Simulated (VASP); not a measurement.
RuO$_{2}$ (rutile): the lattice constant a from VASP (plane waves, PAW) at several levels of theory. Static lattice.  The measured value holds thermal and zero-point effects that the static calculation lacks.

```
level   lattice constant a (Å)  error against measurement
------  ----------------------  -------------------------
LDA                      4.431                     -1.5 %
PBE                      4.524                     +0.6 %
PBEsol                   4.467                     -0.7 %
r2SCAN                   4.485                     -0.3 %
```

Measured: 4.497 Å (as given by Zenji Hiroi, Progress in Solid State Chemistry (2015), arXiv:1503.02262).

The cell of the LDA run:

```
RuO2
1.0
    4.43110     0.00000     0.00000
    0.00000     4.43110     0.00000
    0.00000     0.00000     3.07943
Ru O
2 4
Direct
  0.00000   0.00000   0.00000
  0.50000   0.50000   0.50000
  0.30648   0.30648   0.00000
  0.80648   0.19352   0.50000
  0.19352   0.80648   0.50000
  0.69352   0.69352   0.00000
```

Only levels that ran to the end are used. Left out are those held back, those with too coarse a band path, GW runs whose mesh misses a band edge, hybrids' fits of cells that aren't cubic and levels without matching references; a question may draw on a part of the rest.

The compound is RuO2 in the rutile structure.
